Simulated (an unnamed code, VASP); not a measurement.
# AlAs: VASP beside the unnamed code

One calculation is typed for both programs; each brings its own data sets. How far apart do they land? The cell is taken from a series of runs on this material, whose earlier steps may have relaxed, scaled, displaced or heated it; both programs get it as it stands.

Program: the unnamed code. Level of theory: plane waves, with VASP 6.6.1 beside it; PBE. Results are calculated unless marked as measured.

**1. Set-up**

It takes space group I-4m2 (No. 119, tetragonal). Conventional cell: a = 3.969 Å, b = 3.969 Å, c = 5.834 Å, α = 90.00°, β = 90.00°, γ = 90.00°. Nearest to Al lie 4 As at 2.46 Å. Nearest to As lie 4 Al at 2.46 Å. Farther neighbours are not listed.

Coordinates:

```xyz
2
Lattice="0.0000 2.8067 2.9170 2.8067 0.0000 2.9170 2.8067 2.8067 0.0000" Properties=species:S:1:pos:R:3 pbc="T T T"
Al    0.0000    0.0000    0.0000
As    4.2101    4.2101    4.3756
```

**2. VASP: zone-centre phonons, PBE**

Second derivatives magnify differences that forces hide, and they need a tight electronic threshold.

Lines of VASP's logs that name or quote its potential files are left out.

INCAR

```
SYSTEM = AlAs
PREC = Accurate
ENCUT = 500
EDIFF = 1E-08
NELM = 120
ISMEAR = 0
SIGMA = 0.01
LREAL = .FALSE.
ALGO = Normal
GGA = PE
NBANDS = 10
LORBIT = 11
LWAVE = .FALSE.
LCHARG = .FALSE.
ISIF = 2
IBRION = 8
LEPSILON = .TRUE.
LASPH = .TRUE.
GGA_COMPAT = .FALSE.
EFERMI = MIDGAP
KPAR = 2
```

POSCAR

```
AlAs
1.0
    0.0000000000      2.8067388952      2.9170381037
    2.8067388952      0.0000000000      2.9170381037
    2.8067388952      2.8067388952      0.0000000000
Al As
1 1
Direct
    0.0000000000      0.0000000000      0.0000000000
    0.7500000000      0.7500000000      0.7500000000
```

KPOINTS

```
Automatic mesh
0
Gamma
12 12 12
0 0 0
```

The projector-augmented-wave data sets are Al and As (PBE family, release 64).

On the command line:

```
> mpirun -np 2 vasp_std
```

Numbers of over 12 decimals in the logs are rounded to 6 here.

The program printed:

```text
[banner, memory and clock lines left out]
running    2 mpi-ranks, on    1 nodes
 distrk:  each k-point on    1 cores,    2 groups
 distr:  one band on    1 cores,    1 groups

 POSCAR found type information on POSCAR AlAs
 POSCAR found :  2 types and       2 ions
 LDA part: xc-table for (Slater+PW92), standard interpolation
 POSCAR, INCAR and KPOINTS ok, starting setup
 FFT: planning ... GRIDC
 FFT: planning ... GRID_SOFT
 FFT: planning ... GRID
 WAVECAR not read
 entering main loop
       N       E                     dE             d eps       ncg     rms          rms(c)
DAV:   1     0.135687444333E+02    0.13569E+02   -0.29238E+03  3276   0.577E+02
DAV:   2    -0.869446145376E+01   -0.22263E+02   -0.21364E+02  4346   0.882E+01
DAV:   3    -0.958838585618E+01   -0.89392E+00   -0.89248E+00  4054   0.183E+01
DAV:   4    -0.959508605146E+01   -0.67002E-02   -0.66997E-02  3854   0.185E+00
DAV:   5    -0.959520328423E+01   -0.11723E-03   -0.11723E-03  3910   0.239E-01    0.318E+00
DAV:   6    -0.940684917466E+01    0.18835E+00   -0.35264E-01  3498   0.230E+00    0.184E+00
DAV:   7    -0.937463219285E+01    0.32217E-01   -0.16933E-01  3824   0.173E+00    0.676E-01
DAV:   8    -0.937516533963E+01   -0.53315E-03   -0.11316E-02  3510   0.534E-01    0.108E-01
DAV:   9    -0.937529159978E+01   -0.12626E-03   -0.40045E-04  3854   0.125E-01    0.627E-02
DAV:  10    -0.937542491058E+01   -0.13331E-03   -0.19648E-04  3608   0.808E-02    0.843E-03
DAV:  11    -0.937542662736E+01   -0.17168E-05   -0.22886E-05  4038   0.204E-02    0.683E-03
DAV:  12    -0.937542650452E+01    0.12284E-06   -0.15468E-06  3642   0.707E-03    0.254E-03
DAV:  13    -0.937542662076E+01   -0.11624E-06   -0.58738E-07  3690   0.352E-03    0.149E-03
DAV:  14    -0.937542661220E+01    0.85598E-08   -0.32912E-08  3740   0.937E-04
   1 F= -.93754266E+01 E0= -.93754266E+01  d E =0.000000E+00
 Linear response reoptimize wavefunctions to high precision
DAV:   1    -0.937542661996E+01   -0.77617E-08   -0.39508E-09  3784   0.302E-04
DAV:   2    -0.937542661995E+01    0.16598E-10   -0.30983E-11  1806   0.433E-05
 Linear response G [H, r] |phi>, progress :
  Direction:   1
       N       E                     dE             d eps       ncg     rms
RMM:   1    -0.418861050501E+02   -0.41886E+02    0.57048E+01  8364   0.445E+01
RMM:   2    -0.341594215762E+02    0.77267E+01   -0.34897E+00  5355   0.113E+01
RMM:   3    -0.341652365495E+02   -0.58150E-02   -0.78730E-02  5462   0.157E+00
RMM:   4    -0.341642173590E+02    0.10192E-02   -0.25189E-03  5786   0.267E-01
RMM:   5    -0.341641368608E+02    0.80498E-04   -0.11819E-04  5754   0.543E-02
RMM:   6    -0.341641342877E+02    0.25731E-05   -0.22160E-05  5969   0.125E-02
RMM:   7    -0.341641330099E+02    0.12778E-05   -0.34282E-06  5961   0.305E-03
RMM:   8    -0.341641329055E+02    0.10444E-06    0.59856E-06  6222   0.832E-04
RMM:   9    -0.341641325014E+02    0.40407E-06    0.16398E-06  5764   0.276E-04
RMM:  10    -0.341641325061E+02   -0.46520E-08    0.17525E-06  4509   0.136E-04
RMM:  11    -0.341641324853E+02    0.20830E-07    0.36695E-06  3358   0.108E-04
RMM:  12    -0.341641324894E+02   -0.41266E-08    0.32187E-06  2841   0.106E-04
RMM:  13    -0.341641324889E+02    0.45981E-09    0.29374E-06  2217   0.105E-04
RMM:  14    -0.341641324839E+02    0.50735E-08    0.28193E-06  1959   0.105E-04
 Linear response G [H, r] |phi>, progress :
  Direction:   2
       N       E                     dE             d eps       ncg     rms
RMM:   1    -0.354290225906E+02   -0.35429E+02    0.89223E+01  8231   0.426E+01
RMM:   2    -0.302761074969E+02    0.51529E+01   -0.28459E+00  5341   0.103E+01
RMM:   3    -0.302849208232E+02   -0.88133E-02   -0.70394E-02  5472   0.144E+00
RMM:   4    -0.302838875123E+02    0.10333E-02   -0.22961E-03  5805   0.247E-01
RMM:   5    -0.302838134752E+02    0.74037E-04   -0.10863E-04  5776   0.507E-02
RMM:   6    -0.302838112496E+02    0.22256E-05   -0.21381E-05  5987   0.118E-02
RMM:   7    -0.302838103000E+02    0.94957E-06   -0.57087E-06  5994   0.291E-03
RMM:   8    -0.302838108294E+02   -0.52940E-06   -0.48170E-07  6207   0.811E-04
RMM:   9    -0.302838098071E+02    0.10223E-05   -0.65540E-07  5667   0.278E-04
RMM:  10    -0.302838095877E+02    0.21938E-06   -0.60644E-07  4405   0.148E-04
RMM:  11    -0.302838095925E+02   -0.47228E-08   -0.16489E-06  3356   0.121E-04
RMM:  12    -0.302838095948E+02   -0.23017E-08   -0.46199E-07  2805   0.118E-04
RMM:  13    -0.302838095888E+02    0.59730E-08   -0.66272E-07  2167   0.118E-04
RMM:  14    -0.302838095856E+02    0.32213E-08   -0.10087E-07  1971   0.118E-04
 Linear response G [H, r] |phi>, progress :
  Direction:   3
       N       E                     dE             d eps       ncg     rms
RMM:   1    -0.386594527085E+02   -0.38659E+02    0.67972E+01  8170   0.431E+01
RMM:   2    -0.322034417019E+02    0.64560E+01   -0.30684E+00  5323   0.107E+01
RMM:   3    -0.322147442250E+02   -0.11303E-01   -0.61297E-02  5403   0.151E+00
[...]
RMM:   5    -0.117084971456E+01   -0.63858E-07   -0.28650E-07  5501   0.300E-03
RMM:   6    -0.117084971818E+01   -0.36164E-08   -0.86609E-09  5566   0.675E-04
 change of polarisation eV/A/(eV/A) component  3 :     1.002    -0.524     2.342
 dielectric tensor                  component  3 :     3.944    -2.063    10.220
 Linear response to external field, progress :
[...]
RMM:   2    -0.117074939997E+01   -0.22656E-01   -0.12114E-02  9147   0.574E-01    0.149E+00
RMM:   3    -0.112828450366E+01    0.42465E-01   -0.37414E-02  9100   0.878E-01    0.839E-01
RMM:   4    -0.118390308361E+01   -0.55619E-01   -0.40045E-02  9140   0.972E-01    0.172E-01
RMM:   5    -0.120813193416E+01   -0.24229E-01   -0.14569E-03  9146   0.241E-01    0.260E-02
RMM:   6    -0.120883644574E+01   -0.70451E-03   -0.52868E-05  9592   0.370E-02    0.164E-02
RMM:   7    -0.121003912791E+01   -0.12027E-02   -0.25737E-05  9111   0.295E-02    0.189E-03
RMM:   8    -0.121006863584E+01   -0.29508E-04   -0.13477E-06  9846   0.388E-03    0.571E-04
RMM:   9    -0.121006488505E+01    0.37508E-05   -0.11763E-07  9506   0.179E-03    0.142E-04
RMM:  10    -0.121006896433E+01   -0.40793E-05    0.38054E-08  9871   0.401E-04    0.721E-05
RMM:  11    -0.121006628564E+01    0.26787E-05    0.85132E-08  8833   0.112E-04    0.121E-05
RMM:  12    -0.121006684688E+01   -0.56124E-06    0.18388E-09  5283   0.345E-05    0.628E-06
 change of polarisation eV/A/(eV/A) component  3 :     0.777     0.173     2.187
 dielectric tensor                  component  3 :     3.057     0.679     9.609
 Linear response DOF=           4
 Linear response progress:
  Degree of freedom:   1/  4
       N       E                     dE             d eps       ncg     rms          rms(c)
RMM:   1    -0.709079476421E-02   -0.70908E-02    0.28820E-04 23467   0.540E-01
RMM:   2    -0.590591040362E-02    0.11849E-02   -0.51880E-04 14717   0.140E-01    0.460E-02
RMM:   3    -0.583612317974E-02    0.69787E-04   -0.21631E-05 15631   0.313E-02    0.291E-02
RMM:   4    -0.577546918875E-02    0.60654E-04   -0.17643E-05 14927   0.312E-02    0.214E-03
RMM:   5    -0.576514930563E-02    0.10320E-04   -0.59969E-07 16165   0.387E-03    0.998E-04
RMM:   6    -0.575940184956E-02    0.57475E-05   -0.12276E-07 15760   0.170E-03    0.347E-04
RMM:   7    -0.575887895694E-02    0.52289E-06   -0.20921E-08 16149   0.508E-04    0.103E-04
RMM:   8    -0.575878941616E-02    0.89541E-07   -0.54120E-09 16269   0.158E-04    0.246E-05
RMM:   9    -0.575877432765E-02    0.15089E-07   -0.92043E-10 16598   0.417E-05    0.703E-06
RMM:  10    -0.575875998989E-02    0.14338E-07    0.25339E-09 16630   0.137E-05    0.133E-06
RMM:  11    -0.575876393241E-02   -0.39425E-08   -0.98673E-10 17643   0.463E-06    0.642E-07
 first order change of Fermi-energy  -0.93486E-05
 force on displaced ion       1 direction 1 :  -9.121  -0.000  -0.000
 Born effective charge ion    1 direction 1 :   2.073   0.000   0.000
 Linear response progress:
  Degree of freedom:   2/  4
       N       E                     dE             d eps       ncg     rms          rms(c)
RMM:   1    -0.715194117232E-02   -0.71519E-02    0.22808E-03 13384   0.551E-01
RMM:   2    -0.605903623741E-02    0.10929E-02   -0.49729E-04  8749   0.138E-01    0.470E-02
RMM:   3    -0.600391347551E-02    0.55123E-04   -0.18897E-05  9172   0.314E-02    0.295E-02
RMM:   4    -0.596581561882E-02    0.38098E-04   -0.16416E-05  8781   0.298E-02    0.262E-03
RMM:   5    -0.595454748329E-02    0.11268E-04   -0.52524E-07  9408   0.448E-03    0.949E-04
RMM:   6    -0.594932971911E-02    0.52178E-05   -0.86404E-08  9250   0.166E-03    0.367E-04
RMM:   7    -0.594864400560E-02    0.68571E-06   -0.72496E-09  9382   0.539E-04    0.103E-04
RMM:   8    -0.594845750422E-02    0.18650E-06   -0.50674E-10  9535   0.147E-04    0.380E-05
RMM:   9    -0.594845982054E-02   -0.23163E-08    0.30968E-10  9494   0.565E-05    0.601E-06
 first order change of Fermi-energy   0.13567E+01
 force on displaced ion       1 direction 3 :   0.000   0.000  -9.334
 Born effective charge ion    1 direction 3 :   0.000   0.000   2.249
 Linear response progress:
  Degree of freedom:   3/  4
       N       E                     dE             d eps       ncg     rms          rms(c)
RMM:   1    -0.447123210224E-01   -0.44712E-01    0.85139E-02 22017   0.116E+00
RMM:   2    -0.447616654970E-01   -0.49344E-04   -0.84426E-04 15213   0.194E-01    0.836E-02
RMM:   3    -0.449674434315E-01   -0.20578E-03   -0.55430E-05 15761   0.402E-02    0.487E-02
RMM:   4    -0.454247442884E-01   -0.45730E-03   -0.49372E-05 15479   0.380E-02    0.613E-03
RMM:   5    -0.454219553683E-01    0.27889E-05   -0.15896E-06 16218   0.753E-03    0.217E-03
RMM:   6    -0.454152659195E-01    0.66894E-05   -0.30198E-08 16714   0.105E-03    0.130E-03
RMM:   7    -0.454115467019E-01    0.37192E-05   -0.20504E-08 15976   0.881E-04    0.933E-05
RMM:   8    -0.454115595697E-01   -0.12868E-07   -0.15113E-09 16786   0.177E-04    0.589E-05
RMM:   9    -0.454117393988E-01   -0.17983E-06   -0.43437E-10 16480   0.717E-05    0.965E-06
RMM:  10    -0.454117679226E-01   -0.28524E-07    0.13583E-10 17539   0.142E-05    0.517E-06
RMM:  11    -0.454117756357E-01   -0.77131E-08    0.65995E-10 16623   0.759E-06    0.955E-07
 first order change of Fermi-energy   0.49618E-04
 force on displaced ion       2 direction 1 :  -9.120   0.000   0.000
 Born effective charge ion    2 direction 1 :  -2.080   0.000   0.000
 Linear response progress:
  Degree of freedom:   4/  4
       N       E                     dE             d eps       ncg     rms          rms(c)
RMM:   1    -0.448754951149E-01   -0.44875E-01    0.89207E-02 12739   0.117E+00
RMM:   2    -0.449918891809E-01   -0.11639E-03   -0.86186E-04  8999   0.194E-01    0.873E-02
RMM:   3    -0.452117870183E-01   -0.21990E-03   -0.66459E-05  9187   0.427E-02    0.505E-02
RMM:   4    -0.456946361228E-01   -0.48285E-03   -0.59808E-05  8985   0.404E-02    0.663E-03
RMM:   5    -0.456926457439E-01    0.19904E-05   -0.19615E-06  9417   0.846E-03    0.233E-03
RMM:   6    -0.456857718865E-01    0.68739E-05   -0.31622E-08  9729   0.114E-03    0.139E-03
RMM:   7    -0.456821238159E-01    0.36481E-05   -0.18058E-08  9340   0.875E-04    0.111E-04
RMM:   8    -0.456821719573E-01   -0.48141E-07   -0.13542E-09  9764   0.175E-04    0.519E-05
RMM:   9    -0.456823200210E-01   -0.14806E-06   -0.50960E-10  9570   0.766E-05    0.960E-06
RMM:  10    -0.456823321399E-01   -0.12119E-07   -0.28908E-10 10206   0.128E-05    0.598E-06
RMM:  11    -0.456823450621E-01   -0.12922E-07   -0.76406E-10  9607   0.727E-06    0.153E-06
RMM:  12    -0.456823492439E-01   -0.41818E-08   -0.12878E-10  8771   0.423E-06    0.567E-07
 first order change of Fermi-energy  -0.13561E+01
 force on displaced ion       2 direction 3 :  -0.000  -0.000  -9.333
 Born effective charge ion    2 direction 3 :   0.000   0.000  -2.254
 Born effective charges drift removed
 Linear response finished
```

OUTCAR, selected parts (step 2):

```text
ion  position               nearest neighbor table
   1  0.000  0.000  0.000-   2 2.46   2 2.46   2 2.46   2 2.46
   2  0.750  0.750  0.750-   1 2.46   1 2.46   1 2.46   1 2.46

  LATTYP: Found a body centered tetragonal cell.
 ALAT       =     3.9693282116
 C/A-ratio  =     1.4697893186

 Subroutine GETGRP returns: Found  8 space group operations
 (whereof  8 operations were pure point group operations)

The static configuration has the point symmetry D_2d.

 Found    163 irreducible k-points:

   k-points           NKPTS =    163   k-points in BZ     NKDIM =    163   number of bands    NBANDS=     10

   dimension x,y,z NGX =    30 NGY =   30 NGZ =   30
   dimension x,y,z NGXF=    60 NGYF=   60 NGZF=   60

   ENCUT  =  500.0 eV  36.75 Ry    6.06 a.u.   7.38  7.38  7.24*2*pi/ulx,y,z

   NELECT =       8.0000    total number of electrons

 k-points in reciprocal lattice and weights: Automatic mesh
   0.00000000  0.00000000  0.00000000       0.001
   0.08333333 -0.00000000  0.00000000       0.005
   0.16666667 -0.00000000  0.00000000       0.005
   0.25000000 -0.00000000  0.00000000       0.005
   0.33333333 -0.00000000  0.00000000       0.005
   0.41666667 -0.00000000  0.00000000       0.005
   0.50000000 -0.00000000  0.00000000       0.002
   0.08333333  0.08333333  0.00000000       0.001
   0.16666667  0.08333333  0.00000000       0.005
[...]
-0.33333333  0.16666667  0.50000000       0.002
  -0.25000000  0.25000000  0.50000000       0.001

 average (electrostatic) potential at core
       1 -76.3170       2 -49.6883

  Total        0.7056510      0.7056510      0.0549963      0.0000000      0.0000000     -0.0000000
  in kB       24.5993934     24.5993934      1.9172034      0.0000000      0.0000000     -0.0000000
  external PRESSURE =      17.0386634 kB  Pullay stress =       0.0000000 kB

  energy-cutoff  :      500.00
  volume of cell :       45.96
      direct lattice vectors                 reciprocal lattice vectors
     0.000000000  2.806738895  2.917038104    -0.178142684  0.178142684  0.171406743
     2.806738895  0.000000000  2.917038104     0.178142684 -0.178142684  0.171406743
     2.806738895  2.806738895  0.000000000     0.178142684  0.178142684 -0.171406743

 POSITION                                       TOTAL-FORCE (eV/Angst)
 -----------------------------------------------------------------------------------
      0.00000      0.00000      0.00000        -0.000000     -0.000000     -0.000000
      4.21011      4.21011      4.37556         0.000000      0.000000      0.000000
 -----------------------------------------------------------------------------------
    total drift:                                0.000000      0.000000      0.000000

 MACROSCOPIC STATIC DIELECTRIC TENSOR (including local field effects in DFT)
 ------------------------------------------------------
           9.393202    -0.000000     0.000000
           0.000000     9.393202     0.000000
           0.000000     0.000000     9.609007
 ------------------------------------------------------

 PIEZOELECTRIC TENSOR (including local field effects)  for field in x, y, z        (C/m^2)
          XX          YY          ZZ          XY          YZ          ZX
  --------------------------------------------------------------------------------
  x     0.00000     0.00000     0.00000     0.00000     0.67256     0.00000
  y     0.00000    -0.00000     0.00000     0.00000     0.00000     0.67256
  z     0.00000     0.00000     0.00000     0.64777     0.00000     0.00000

 BORN EFFECTIVE CHARGES (including local field effects) (in |e|, cummulative output)
 ---------------------------------------------------------------------------------
 ion    1
    1     2.07736     0.00000     0.00000
    2     0.00000     2.07736     0.00000
    3     0.00000     0.00000     2.25182
 ion    2
    1    -2.07736     0.00000    -0.00000
    2     0.00000    -2.07736    -0.00000
    3     0.00000     0.00000    -2.25182

 Eigenvectors and eigenvalues of the dynamical matrix
 ----------------------------------------------------

   1 f  =   10.723474 THz    67.377574 2PiTHz  357.696589 cm-1    44.348705 meV
             X         Y         Z           dx          dy          dz
      0.000000  0.000000  0.000000     0.000000    0.000000    0.857457
      4.210108  4.210108  4.375557     0.000000    0.000000   -0.514555

   2 f  =   10.600315 THz    66.603742 2PiTHz  353.588439 cm-1    43.839359 meV
             X         Y         Z           dx          dy          dz
      0.000000  0.000000  0.000000     0.000000   -0.857469    0.000000
      4.210108  4.210108  4.375557     0.000000    0.514535    0.000000

   3 f  =   10.600315 THz    66.603742 2PiTHz  353.588439 cm-1    43.839359 meV
             X         Y         Z           dx          dy          dz
      0.000000  0.000000  0.000000     0.857469   -0.000000    0.000000
      4.210108  4.210108  4.375557    -0.514535    0.000000    0.000000

   4 f/i=    0.000055 THz     0.000348 2PiTHz    0.001846 cm-1     0.000229 meV
             X         Y         Z           dx          dy          dz
      0.000000  0.000000  0.000000     0.000000    0.000000   -0.514555
      4.210108  4.210108  4.375557     0.000000    0.000000   -0.857457

   5 f/i=    0.000300 THz     0.001884 2PiTHz    0.010001 cm-1     0.001240 meV
             X         Y         Z           dx          dy          dz
      0.000000  0.000000  0.000000    -0.481609   -0.181105    0.000000
      4.210108  4.210108  4.375557    -0.802598   -0.301811    0.000000

   6 f/i=    0.000300 THz     0.001884 2PiTHz    0.010001 cm-1     0.001240 meV
             X         Y         Z           dx          dy          dz
      0.000000  0.000000  0.000000    -0.181105    0.481609    0.000000
      4.210108  4.210108  4.375557    -0.301811    0.802598    0.000000

 MACROSCOPIC STATIC DIELECTRIC TENSOR IONIC CONTRIBUTION
 ------------------------------------------------------
           1.862994    -0.000000    -0.000000
          -0.000000     1.862994    -0.000000
          -0.000000    -0.000000     2.138988
 ------------------------------------------------------

 ELASTIC MODULI CONTR FROM IONIC RELAXATION (kBar)
 Direction    XX          YY          ZZ          XY          YZ          ZX
 --------------------------------------------------------------------------------
 XX           0.0000      0.0000      0.0000      0.0000      0.0000      0.0000
 YY           0.0000      0.0000      0.0000      0.0000      0.0000      0.0000
 ZZ           0.0000      0.0000      0.0000      0.0000      0.0000      0.0000
 XY           0.0000      0.0000      0.0000   -219.1815      0.0000      0.0000
 YZ           0.0000      0.0000      0.0000      0.0000   -235.8751      0.0000
 ZX           0.0000      0.0000      0.0000      0.0000      0.0000   -223.0869
 --------------------------------------------------------------------------------

 PIEZOELECTRIC TENSOR IONIC CONTR  for field in x, y, z        (C/m^2)
          XX          YY          ZZ          XY          YZ          ZX
  --------------------------------------------------------------------------------
  x     0.00000     0.00000     0.00000     0.00000    -0.62376     0.00000
  y     0.00000     0.00000     0.00000     0.00000     0.00000    -0.60662
  z     0.00000     0.00000     0.00000    -0.64429     0.00000     0.00000
```

(Part 1 of 2 ends here.)

[Lines on the potential files, build, host, timing and source positions are cut from VASP's logs without a mark.]

[Logs are printed without paths, hosts, clocks, repeated set-up lines and the standing remarks that a program may print on its own settings, such as how far it seeks lower states.]

[Hosts, paths, dates, database ids (printed as entryN), source tags and the programs' standing remarks are cut or masked in the printed files.]

[VASP runs that did not converge can be left out without a line of their own.]
